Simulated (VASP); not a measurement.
# HfCuSiAs (P4/nmm) in VASP: single point with r2SCAN

Aim: the single point of HfCuSiAs with r2SCAN.

All numbers are computed with VASP 6.6.1; they aren't measurements. Logs are shortened: lines on timing, memory, paths and dates and some standing lists are left out, and cuts for length are marked.

## (1) The cell of the first run

The structure is tetragonal, space group P4/nmm (No. 129). Conventional cell: a = 3.622 Å, b = 3.622 Å, c = 9.676 Å, α = 90.00°, β = 90.00°, γ = 90.00°. Hf (site symmetry 4mm) has 4 As at 2.75 Å and 4 Si at 2.78 Å and 4 Cu at 3.27 Å and 4 Hf at 3.62 Å within 3.7 Å. Within 3.4 Å of Si (site symmetry -4m2) lie 4 Si at 2.56 Å and 4 Hf at 2.78 Å. Within 3.3 Å of Cu (site symmetry -4m2) lie 4 As at 2.51 Å and 4 Cu at 2.56 Å and 4 Hf at 3.27 Å. Within 3.3 Å of As (site symmetry 4mm) lie 4 Cu at 2.51 Å and 4 Hf at 2.75 Å.

## (2) Single point, r2SCAN

File POSCAR:

```
HfCuSiAs
1.0
    3.6219122264      0.0000000000      0.0000000000
    0.0000000000      3.6219122264      0.0000000000
    0.0000000000      0.0000000000      9.6761029029
Hf Si Cu As
2 2 2 2
Direct
    0.0000000000      0.5000000000      0.7813466893
    0.5000000000      0.0000000000      0.2186533107
    0.5000000000      0.5000000000      0.0000000000
    0.0000000000      0.0000000000      0.0000000000
    0.5000000000      0.5000000000      0.5000000000
    0.0000000000      0.0000000000      0.5000000000
    0.0000000000      0.5000000000      0.3210546669
    0.5000000000      0.0000000000      0.6789453331
```

File INCAR.step1:

```
SYSTEM = HfCuSiAs
PREC = Accurate
ENCUT = 520
ISMEAR = 0
SIGMA = 0.1
LREAL = .FALSE.
LASPH = .TRUE.
NELM = 60
NBANDS = 40
GGA = PE
ALGO = Normal
EDIFF = 1E-4
LWAVE = .TRUE.
LCHARG = .FALSE.
```

File INCAR.step2:

```
SYSTEM = HfCuSiAs
PREC = Accurate
ENCUT = 520
EDIFF = 1E-7
ISMEAR = 0
SIGMA = 0.1
LREAL = .FALSE.
LASPH = .TRUE.
NELM = 60
ALGO = Normal
ISIF = 2
LWAVE = .FALSE.
LCHARG = .TRUE.
METAGGA = R2SCAN
LMIXTAU = .TRUE.
LELF = .TRUE.
LVHAR = .TRUE.
NBANDS = 40
ISTART = 1
```

File KPOINTS:

```
Automatic mesh
0
G
  10 10 4
  0 0 0
```

Potentials or basis: VASP PAW PBE potentials, release 64 (Hf_pv, Si, Cu, As).

Command:

```bash
$ cat potpaw_PBE.64/Hf_pv/POTCAR potpaw_PBE.64/Si/POTCAR potpaw_PBE.64/Cu/POTCAR potpaw_PBE.64/As/POTCAR > POTCAR
$ cp INCAR.step1 INCAR
$ mpirun -np 1 vasp_std > vasp.out
$ cp INCAR.step2 INCAR
$ mpirun -np 1 vasp_std > vasp.out
```

OUTCAR:

```text
SYSTEM = HfCuSiAs
   PREC = Accurate
   ENCUT = 520
   EDIFF = 1E-7
   ISMEAR = 0
   LREAL = .FALSE.
   LASPH = .TRUE.
   NELM = 60
   ISIF = 2
   METAGGA = R2SCAN
   ISTART = 1

 ion  position               nearest neighbor table
   1  0.000  0.500  0.781-   8 2.75   8 2.75   8 2.75   8 2.75   4 2.78   3 2.78   3 2.78   4 2.78
                             6 3.27   5 3.27   6 3.27   5 3.27
   2  0.500  0.000  0.219-   7 2.75   7 2.75   7 2.75   7 2.75   4 2.78   4 2.78   3 2.78   3 2.78
                             6 3.27   6 3.27   5 3.27   5 3.27
   3  0.500  0.500  0.000-   4 2.56   4 2.56   4 2.56   4 2.56   2 2.78   1 2.78   1 2.78   2 2.78

   4  0.000  0.000  0.000-   3 2.56   3 2.56   3 2.56   3 2.56   2 2.78   2 2.78   1 2.78   1 2.78

   5  0.500  0.500  0.500-   7 2.51   8 2.51   8 2.51   7 2.51   6 2.56   6 2.56   6 2.56   6 2.56
                             1 3.27   2 3.27   2 3.27   1 3.27
   6  0.000  0.000  0.500-   7 2.51   8 2.51   7 2.51   8 2.51   5 2.56   5 2.56   5 2.56   5 2.56
                             2 3.27   1 3.27   2 3.27   1 3.27
   7  0.000  0.500  0.321-   5 2.51   6 2.51   6 2.51   5 2.51   2 2.75   2 2.75   2 2.75   2 2.75

   8  0.500  0.000  0.679-   5 2.51   6 2.51   5 2.51   6 2.51   1 2.75   1 2.75   1 2.75   1 2.75

  LATTYP: Found a simple tetragonal cell.
 ALAT       =     3.6219122264
 C/A-ratio  =     2.6715453876

  Lattice vectors:

 A1 = (   3.6219122264,   0.0000000000,   0.0000000000)
 A2 = (   0.0000000000,   3.6219122264,   0.0000000000)
 A3 = (   0.0000000000,   0.0000000000,   9.6761029029)

Analysis of symmetry for initial positions (statically):
=====================================================================
 Subroutine PRICEL returns:
 Original cell was already a primitive cell.

 Routine SETGRP: Setting up the symmetry group for a
 simple tetragonal supercell.

 Subroutine GETGRP returns: Found 16 space group operations
 (whereof  8 operations were pure point group operations)
 out of a pool of 16 trial point group operations.

The static configuration has the point symmetry D_2d.
 The point group associated with its full space group is D_4h.

Analysis of symmetry for dynamics (positions and initial velocities):
=====================================================================
 Subroutine PRICEL returns:
 Original cell was already a primitive cell.

 Routine SETGRP: Setting up the symmetry group for a
 simple tetragonal supercell.

 Subroutine GETGRP returns: Found 16 space group operations
 (whereof  8 operations were pure point group operations)
 out of a pool of 16 trial point group operations.

The dynamic configuration has the point symmetry D_2d.
 The point group associated with its full space group is D_4h.

 Subroutine INISYM returns: Found 16 space group operations
 (whereof  8 operations are pure point group operations),
 and found     1 'primitive' translations

----------------------------------------------------------------------------------------

                                     Primitive cell

  volume of cell :     126.9335

  direct lattice vectors                    reciprocal lattice vectors
     3.621912226  0.000000000  0.000000000     0.276097248  0.000000000  0.000000000
     0.000000000  3.621912226  0.000000000     0.000000000  0.276097248  0.000000000
     0.000000000  0.000000000  9.676102903     0.000000000  0.000000000  0.103347392

  length of vectors
     3.621912226  3.621912226  9.676102903     0.276097248  0.276097248  0.103347392

  position of ions in fractional coordinates (direct lattice)
     0.000000000  0.500000000  0.781346689
     0.500000000  0.000000000  0.218653311
     0.500000000  0.500000000  0.000000000
     0.000000000  0.000000000  0.000000000
     0.500000000  0.500000000  0.500000000
     0.000000000  0.000000000  0.500000000
     0.000000000  0.500000000  0.321054667
     0.500000000  0.000000000  0.678945333

  ion indices of the primitive-cell ions
   primitive index   ion index
                 1           1
                 2           2
                 3           3
                 4           4
                 5           5
                 6           6
                 7           7
                 8           8

----------------------------------------------------------------------------------------

 KPOINTS: Automatic mesh

Automatic generation of k-mesh.
 Grid dimensions read from file:
 generate k-points for:   10   10    4

 Generating k-lattice:

  Cartesian coordinates                     Fractional coordinates (reciprocal lattice)
     0.027609725  0.000000000  0.000000000     0.100000000  0.000000000  0.000000000
     0.000000000  0.027609725  0.000000000     0.000000000  0.100000000  0.000000000
     0.000000000  0.000000000  0.025836848     0.000000000  0.000000000  0.250000000

  Length of vectors
     0.027609725  0.027609725  0.025836848

  Shift w.r.t. Gamma in fractional coordinates (k-lattice)
     0.000000000  0.000000000  0.000000000

 Subroutine IBZKPT returns following result:
 ===========================================

 Found     63 irreducible k-points:

 Following reciprocal coordinates:
            Coordinates               Weight
  0.000000  0.000000  0.000000      1.000000
  0.100000  0.000000  0.000000      4.000000
  0.200000  0.000000  0.000000      4.000000
  0.300000  0.000000  0.000000      4.000000
  0.400000  0.000000  0.000000      4.000000
  0.500000  0.000000  0.000000      2.000000
[... 16 lines left out ...]
  0.100000  0.000000  0.250000      8.000000
  0.200000  0.000000  0.250000      8.000000
 [... further k-points ...]
   k-points           NKPTS =     63   k-points in BZ     NKDIM =     63   number of bands    NBANDS=     40
   number of dos      NEDOS =    301   number of ions     NIONS =      8
   total plane-waves  NPLWV =  56448
   dimension x,y,z NGX =    28 NGY =   28 NGZ =   72
   dimension x,y,z NGXF=    56 NGYF=   56 NGZF=  144
   ions per type =               2   2   2   2
   NGX,Y,Z   is equivalent  to a cutoff of  12.85, 12.85, 12.37 a.u.
   NGXF,Y,Z  is equivalent  to a cutoff of  25.70, 25.70, 24.74 a.u.
 SYSTEM =  HfCuSiAs
   PREC   = accura    normal or accurate (medium, high low for compatibility)
   ISTART =      1    job   : 0-new  1-cont  2-samecut
   ICHARG =      0    charge: 1-file 2-atom 10-const
   ISPIN  =      1    spin polarized calculation?
   LNONCOLLINEAR =      F non collinear calculations
   LSORBIT =      F    spin-orbit coupling
   LASPH  =      T    aspherical Exc in radial PAW
   ENCUT  =  520.0 eV  38.22 Ry    6.18 a.u.   6.73  6.73 17.99*2*pi/ulx,y,z
   NELM   =     60;   NELMIN=  2; NELMDL=  0     # of ELM steps
   EDIFF  = 0.1E-06   stopping-criterion for ELM
   LREAL  =      F    real-space projection
   EDIFFG = 0.1E-05   stopping-criterion for IOM
   NSW    =      0    number of steps for IOM
   IBRION =     -1    ionic relax: 0-MD 1-quasi-New 2-CG
   NFREE  =      0    steps in history (QN), initial steepest desc. (CG)
   ISIF   =      2    stress and relaxation
   ISYM   =      2    0-nonsym 1-usesym 2-fastsym
   POTIM  = 0.5000    time-step for ionic-motion
   TEBEG  =    0.0;   TEEND  =   0.0 temperature during run
   PSTRESS=    0.0 pullay stress
   NELECT =      60.0000    total number of electrons
   NUPDOWN=      -1.0000    fix difference up-down
   EMIN   =  10.00;   EMAX   =-10.00  energy-range for DOS
   EFERMI =   0.00;   METHOD = LEGACY
   ISMEAR =     0;   SIGMA  =   0.10  broadening in eV -4-tet -1-fermi 0-gaus
   EFERMI_NEDOS =   21; number of points for ismear=-14 and -15
   IALGO  =     38    algorithm
   IMIX   =      4    mixing-type and parameters
     AMIX     =   0.40;   BMIX     =  1.00
     AMIX_MAG =   1.60;   BMIX_MAG =  1.00
  volume/ion in A,a.u.               =      15.87       107.07
  Fermi-wavevector in a.u.,A,eV,Ry     =   1.275263  2.409898 22.127101  1.626296
  Thomas-Fermi vector in A             =   2.407985
   LORBIT       =      0    0 simple, 1 ext, 2 COOP (PROOUT), +10 PAW based schemes
   METAGGA = R2SCAN    functional components
   LHFCALC =     F    Hartree Fock is set to
   AEXX    =    0.0000 exact exchange contribution
   IVDW    =     0    specifies the selected vdW correction
   LEPSILON=     F    determine dielectric tensor
   LRPA    =     F    only Hartree local field effects (RPA)
 non-spin polarized calculation
 Gauss-broadening in eV      SIGMA  =   0.10
  energy-cutoff  :      520.00
  volume of cell :      126.93
 maximum number of plane-waves:      3456
 NGX is ok and might be reduce to    28
   NGX = 13   NGY = 13   NGZ = 35

 number of electron      59.9999994 magnetization

 Free energy of the ion-electron system (eV)
  ---------------------------------------------------
  ext. energy  EPLUGINS =         0.00000000
  ---------------------------------------------------
  free energy    TOTEN  =      -163.66310808 eV

  energy without entropy =     -163.65608379  energy(sigma->0) =     -163.65959593

 E-fermi :   7.6943     XC(G=0): -12.3274

 val. band max:        7.6771916069   @ k =   0.5000   0.0000   0.2500
 cond. band min:       7.7359532335   @ k =   0.5000   0.0000   0.0000
 fundamental gap:      0.0587616267
 Fermi energy:         7.6943374197

 k-point     1 :       0.0000    0.0000    0.0000
  band No.  band energies     occupation
      1     -24.6159      2.00000
      2     -24.6052      2.00000
      3     -24.5127      2.00000
      4     -24.5127      2.00000
      5     -24.5120      2.00000
      6     -24.5120      2.00000
[... 32 lines left out ...]
     39      11.5582      0.00000
     40      12.3788      0.00000

 k-point     2 :       0.1000    0.0000    0.0000
  band No.  band energies     occupation
      1     -24.6139      2.00000
      2     -24.6038      2.00000
      3     -24.5262      2.00000
      4     -24.5256      2.00000
      5     -24.5113      2.00000
      6     -24.5105      2.00000
[... 32 lines left out ...]
     39      11.1451      0.00000
     40      12.2060      0.00000

 k-point     3 :       0.2000    0.0000    0.0000
  band No.  band energies     occupation
      1     -24.6088      2.00000
      2     -24.6004      2.00000
      3     -24.5613      2.00000
      4     -24.5610      2.00000
      5     -24.5074      2.00000
      6     -24.5067      2.00000
[... 32 lines left out ...]
     39      11.3543      0.00000
     40      12.1200      0.00000

 k-point     4 :       0.3000    0.0000    0.0000
  band No.  band energies     occupation
      1     -24.6060      2.00000
      2     -24.6044      2.00000
      3     -24.6022      2.00000
      4     -24.5947      2.00000
      5     -24.5025      2.00000
      6     -24.5021      2.00000
[... 32 lines left out ...]
     39      11.7550      0.00000
     40      12.2512      0.00000
[... 772 lines left out ...]
     39      12.0110      0.00000
     40      12.2464      0.00000

 k-point    23 :       0.1000    0.0000    0.2500
  band No.  band energies     occupation
      1     -24.6136      2.00000
      2     -24.6041      2.00000
      3     -24.5262      2.00000
      4     -24.5256      2.00000
      5     -24.5113      2.00000
      6     -24.5105      2.00000
[... 32 lines left out ...]
     39      11.6438      0.00000
     40      12.2171      0.00000

 k-point    24 :       0.2000    0.0000    0.2500
  band No.  band energies     occupation
      1     -24.6085      2.00000
      2     -24.6007      2.00000
      3     -24.5613      2.00000
      4     -24.5610      2.00000
      5     -24.5074      2.00000
      6     -24.5067      2.00000
[... 32 lines left out ...]
     39      11.6390      0.00000
     40      12.5578      0.00000

 [... further k-points ...]

------------------------ aborting loop because EDIFF is reached ----------------------------------------

  FORCE on cell =-STRESS in cart. coord.  units (eV):
  Direction    XX          YY          ZZ          XY          YZ          ZX
  --------------------------------------------------------------------------------------
  -------------------------------------------------------------------------------------
  Total       -0.1851315     -0.1851315     -0.1387829      0.0000000      0.0000000     -0.0000000
  in kB       -2.3367627     -2.3367627     -1.7517417      0.0000000      0.0000000     -0.0000000
  external PRESSURE =      -2.1417557 kB  Pullay stress =       0.0000000 kB

 VOLUME and BASIS-vectors are now :
 -----------------------------------------------------------------------------
  energy-cutoff  :      520.00
  volume of cell :      126.93
      direct lattice vectors                 reciprocal lattice vectors
     3.621912226  0.000000000  0.000000000     0.276097248  0.000000000  0.000000000
     0.000000000  3.621912226  0.000000000     0.000000000  0.276097248  0.000000000
     0.000000000  0.000000000  9.676102903     0.000000000  0.000000000  0.103347392

 POSITION                                       TOTAL-FORCE (eV/Angst)
 -----------------------------------------------------------------------------------
      0.00000      1.81096      7.56039         0.000000     -0.000000      0.008163
      1.81096      0.00000      2.11571        -0.000000     -0.000000     -0.008163
      1.81096      1.81096      0.00000         0.000000      0.000000      0.000000
      0.00000      0.00000      0.00000         0.000000     -0.000000      0.000000
      1.81096      1.81096      4.83805         0.000000     -0.000000      0.000000
      0.00000      0.00000      4.83805         0.000000     -0.000000      0.000000
      0.00000      1.81096      3.10656         0.000000      0.000000     -0.049938
      1.81096      0.00000      6.56954         0.000000     -0.000000      0.049938
 -----------------------------------------------------------------------------------
    total drift:                                0.000000     -0.000000      0.000000

  FREE ENERGIE OF THE ION-ELECTRON SYSTEM (eV)
  ---------------------------------------------------
  free  energy   TOTEN  =      -163.6631080779 eV

  energy  without entropy=     -163.6560837884  energy(sigma->0) =     -163.65959593
```

It took 27 min on 1 thread of Oxide Virtual Turin-like, shared host; peak memory 0.43 GiB.

Results:

```
Free energy            : -163.6631 eV
Pressure               : -0.2 GPa
Largest force          : 0.050 eV/Å
Band gap on the k mesh : zero (bands 30 and 31 overlap by 0.33 eV)
```

Forces in eV/Å, atoms in the order of the input:
```
Hf   0.000  0.000  0.008
Hf   0.000  0.000 -0.008
Si   0.000  0.000  0.000
Si   0.000  0.000  0.000
Cu   0.000  0.000  0.000
Cu   0.000  0.000  0.000
As   0.000  0.000 -0.050
As   0.000  0.000  0.050
```

Caveat: the PAW data sets were made with another functional, which shifts forces and pressure a little; spin-orbit coupling is left out, which moves the levels of the heavy elements.

The gap in the log of VASP goes by the Fermi energy; the results here count the filled bands.